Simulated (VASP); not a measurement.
**NdSb: magnetic orders**

Is NdSb a ferromagnet or an antiferromagnet at this level? The start is a cell from a database of measured crystal structures.

Calculated with VASP 6.6.1; PBE, DFT+U (Nd f 6 eV), spin-polarised, from parallel moments; plane waves and PAW (Nd, Sb), in the first sound run; inputs show where later runs differ.

Most raw output is cut from this account.

### 1. The structure

The structure is cubic, space group Fm-3m (No. 225). Conventional cell: a = 6.338 Å, b = 6.338 Å, c = 6.338 Å, α = 90.00°, β = 90.00°, γ = 90.00°. Nd has 6 Sb at 3.17 Å nearest. Nearest to Sb lie 6 Nd at 3.17 Å. Farther neighbours are not listed.

Coordinates:

```
Nd Sb
1.0
     0.00000    3.16900    3.16900
     3.16900    0.00000    3.16900
     3.16900    3.16900    0.00000
Nd Sb
1 1
Direct
  0.00000 0.00000 0.00000
  0.50000 0.50000 0.50000
```

### 2. Magnetic order, 2 atoms, start order ferro

Each run starts from other signs of the moments at the same geometry and cutoff; gentle mixing helps it keep them. Any wave vector in a name is a fraction of the reciprocal vectors of the first cell as typed.

INCAR reads:

```
SYSTEM = NdSb
PREC = Accurate
ENCUT = 410
EDIFF = 1E-06
NELM = 150
ISMEAR = -1
SIGMA = 0.15
LREAL = .FALSE.
ALGO = Normal
GGA = PE
NBANDS = 17
ISPIN = 2
MAGMOM = 3 0
LDAU = .TRUE.
LDAUTYPE = 2
LDAUL = 3 -1
LDAUU = 6 0
LDAUJ = 0 0
LDAUPRINT = 1
LASPH = .TRUE.
LMAXMIX = 6
AMIX = 0.2
BMIX = 1E-04
AMIX_MAG = 0.8
BMIX_MAG = 1E-04
LORBIT = 11
LWAVE = .FALSE.
LCHARG = .TRUE.
KPAR = 4
```

POSCAR reads:

```
NdSb
1.0
    0.0000000000      3.1690000000      3.1690000000
    3.1690000000      0.0000000000      3.1690000000
    3.1690000000      3.1690000000      0.0000000000
Nd Sb
1 1
Direct
    0.0000000000      0.0000000000      0.0000000000
    0.5000000000      0.5000000000      0.5000000000
```

KPOINTS reads:

```
Automatic mesh
0
Gamma
12 12 12
0 0 0
```

Potentials, in the order of the species: Nd and Sb (PBE family, release 64).

Command:

```
mpirun -np 4 vasp_std
```

It took 95 s on 4 MPI ranks of AMD EPYC 7R43, shared host; peak memory 0.93 GiB.

The cell holds one magnetic atom, so no antiferromagnetic order fits into it. DFT+U on an f shell has many metastable occupations, and no search among them was made.

Numbers from this step:

- electronic cycles: 32
- electrons: 19
- free energy (TOTEN): -11.57 eV
- energy at zero smearing: -11.54 eV
- Fermi energy: 5.473 eV
- moment of the cell, from the last line of the log: 3.039 μB
- metallic: yes

Spin moment in the PAW sphere by atom:

```tsv
atom	spin moment in the PAW sphere (μB)
Nd1	2.88
Sb2	-0.05
```

Spin density in the ac plane of the conventional cell at fractional y = 0.000, with atoms of Nd and Sb within 0.2 Å of it.

Ten even steps from '0' (0.0 e/Å³) to '9' (4.5 e/Å³), each cell a mean:
```
830000000000000016
300000000000000001
000000000000000000
000000000000000000
000000000000000000
000000000000000000
000000000100000000
000000003510000000
000000038951000000
000000016830000000
000000001300000000
000000000000000000
000000000000000000
000000000000000000
000000000000000000
100000000000000000
510000000000000003
951000000000000038
```
Columns run along a (6.3 Å), rows up along c (6.3 Å), edges of the conventional cell, whose origin can differ from the input's. Atoms in or near the plane, at fractional coordinates: Nd at (0.00, 0.00), Nd at (0.50, 0.50), Sb at (0.50, 0.00), Sb at (0.00, 0.50).

Valence density in the ac plane of the conventional cell at fractional y = 0.000, with atoms of Nd and Sb within 0.2 Å of it. It is the smooth field of the valence electrons, not physical close to the nuclei.

Ten even steps from '_' (-0.3 e/Å³) to '@' (4.1 e/Å³), each cell a mean:
```
@@%%==..........____..........::##@@
%%++::..........................--##
--::..____................____....::
....________............________....
......________........__________....
........______..........______......
..........__..::==++--....__........
__..........::++%%@@**--............
____........--%%@@%%@@++..........__
__..........::##@@@@%%==..........__
..............--##%%++::............
........____....::--::..____........
......________........________......
....__________..........________....
......______..............______....
++--....__..................__..::==
@@**--............__..........::++%%
%%@@++..........______........--%%@@
```
Columns run along a (6.3 Å), rows up along c (6.3 Å), edges of the conventional cell, whose origin can differ from the input's. Atoms in or near the plane, at fractional coordinates: Nd at (0.00, 0.00), Nd at (0.50, 0.50), Sb at (0.50, 0.00), Sb at (0.00, 0.50).

The largest moment at the end is 2.88 μB, and the moments of the cell sum to 3.04 μB.

### 3. Magnetic order, 4 atoms, start order antiferro q=(0,0,1/2)

This step: PBE, DFT+U (Nd f 6 eV), spin-polarised, from moments of both signs; plane waves and PAW (Nd, Sb) (VASP 6.6.1).

System of this step: NdSb. The structure is cubic, space group Fm-3m (No. 225). Conventional cell: a = 6.338 Å, b = 6.338 Å, c = 6.338 Å, α = 90.00°, β = 90.00°, γ = 90.00°. Nearest to Nd lie 6 Sb at 3.17 Å. Nearest to Sb lie 6 Nd at 3.17 Å. Farther neighbours are not listed.

Edit INCAR of step 2 so:

```diff
@@ -10,5 +10,5 @@
 GGA = PE
-NBANDS = 17
+NBANDS = 30
 ISPIN = 2
-MAGMOM = 3 0
+MAGMOM = 3 -3 0 0
 LDAU = .TRUE.
```

POSCAR reads:

```
NdSb
1.0
    0.0000000000      3.1690000000      3.1690000000
    3.1690000000      0.0000000000      3.1690000000
    6.3380000000      6.3380000000      0.0000000000
Nd Sb
2 2
Direct
    0.0000000000      0.0000000000      0.0000000000
    0.0000000000      0.0000000000      0.5000000000
    0.5000000000      0.5000000000      0.2500000000
    0.5000000000      0.5000000000      0.7500000000
```

KPOINTS reads:

```
Automatic mesh
0
Gamma
12 12 6
0 0 0
```

Command:

```
mpirun -np 4 vasp_std
```

Run time: 17 min. Hardware: 4 MPI ranks; peak memory 2.3 GiB; 69 min of CPU time.

The magnetic state follows from one typed start and may not be the lowest.

This step gave:

| Quantity | Value |
| --- | --- |
| electronic cycles | 64 |
| electrons | 38 |
| free energy (TOTEN) | -23.14 eV |
| energy at zero smearing | -23.08 eV |
| Fermi energy | 5.476 eV |

Spin moment in the PAW sphere by atom:

```tsv
atom	spin moment in the PAW sphere (μB)
Nd1	2.90
Nd2	-2.90
Sb3	0.00
Sb4	0.00
```

Spin density in the ac plane at fractional y = 0.000, with atoms of Nd within 0.2 Å of it.

Ten even steps from '_' (-4.3 e/Å³) to '@' (4.4 e/Å³), each cell a mean:
```
@@%%++++================++##
++**++++================++++
==++++======================
============================
============================
============================
============================
============================
============================
============================
--======================--::
__::====================--__
__..======================::
==--========================
============================
============================
============================
============================
============================
============================
============================
++======================++++
**++++================++**##
@@##++================++**@@
```
Columns run along a (4.5 Å), rows up along c (9.0 Å). Atoms in or near the plane, at fractional coordinates: Nd at (0.00, 0.00), Nd at (0.00, 0.50).

Valence density in the ac plane at fractional y = 0.000, with atoms of Nd within 0.2 Å of it. It is the smooth field of the valence electrons, not physical close to the nuclei.

Ten even steps from '0' (0.1 e/Å³) to '9' (3.9 e/Å³), each cell a mean:
```
99720000000159
67520000000013
23210000000000
00000000000000
00000000000000
00000000000000
00000000000000
00000000000000
00000000000111
31000000001355
85200000001489
99410000000389
99720000000158
67520000000014
23210000000000
00000000000000
00000000000000
00000000000000
00000000000000
00000000000000
00000000000111
31000000001355
85200000001489
99410000000389
```
Columns run along a (4.5 Å), rows up along c (9.0 Å). Atoms in or near the plane, at fractional coordinates: Nd at (0.00, 0.00), Nd at (0.00, 0.50).

The largest moment at the end is 2.90 μB, and the moments of the cell sum to 0.00 μB.

### 4. Magnetic order, 4 atoms, start order antiferro q=(0,1/2,1/2)

Edit INCAR of step 3 so:

```diff
@@ -27,3 +27,3 @@
 LWAVE = .FALSE.
-LCHARG = .TRUE.
+LCHARG = .FALSE.
 KPAR = 4
```

POSCAR reads:

```
NdSb
1.0
    0.0000000000      3.1690000000      3.1690000000
    6.3380000000      0.0000000000      6.3380000000
    6.3380000000      3.1690000000      3.1690000000
Nd Sb
2 2
Direct
    0.0000000000      0.0000000000      0.0000000000
    0.0000000000      0.5000000000      0.0000000000
    0.5000000000      0.0000000000      0.5000000000
    0.5000000000      0.5000000000      0.5000000000
```

KPOINTS reads:

```
Automatic mesh
0
Gamma
12 6 12
0 0 0
```

Command:

```
mpirun -np 4 vasp_std
```

The job ended after 6.7 min (4 MPI ranks; peak memory 2.4 GiB).

The run was stopped at its time limit, and its numbers are not used.

### 5. Summary

This step: collinear magnetic orders, PBE, DFT+U (Nd f 6 eV); plane waves and PAW (VASP 6.6.1).

Derived from the runs above.

This step gave:

* mean moment in the lowest run: 2.902 μB

Orders, by row:

```tsv
order	signs	energy above the lowest (meV/magnetic atom)	total moment (μB)	mean moment on carriers (μB)	gap on the mesh (eV)	signs at the end, of the atoms given a moment
ferro	+	1.21	3.039	2.884	0	+
antiferro q=(0,0,1/2)	+-	0	0	2.902	0	+-
```

### 6. Summary of results

- lowest order: antiferro q=(0,0,1/2)
- mean moment in the lowest run: 2.90 μB

The lowest run started as antiferro q=(0,0,1/2) and holds 2.90 μB on average over the atoms that were given a moment; the next state, from ferro, lies 1.2 meV a magnetic atom higher. It ends with the signs +- and a net moment of 0.00 μB a cell: opposed moments that cancel. Only these collinear orders were tried, and their comparison leaves spin-orbit coupling out.

[Lines on the potential files, build, host, timing and source positions are cut from VASP's logs without a mark.]

[Logs are printed without paths, hosts, clocks, repeated set-up lines and the standing remarks that a program may print on its own settings, such as how far it seeks lower states.]

[Hosts, paths, dates, database ids (printed as entryN), source tags and the programs' standing remarks are cut or masked in the printed files.]

[Runs that stopped without an error message from VASP are left out.]

[In band tables of VASP the shares of atoms and orbitals are scaled to a sum of 1 inside the atoms' spheres.]
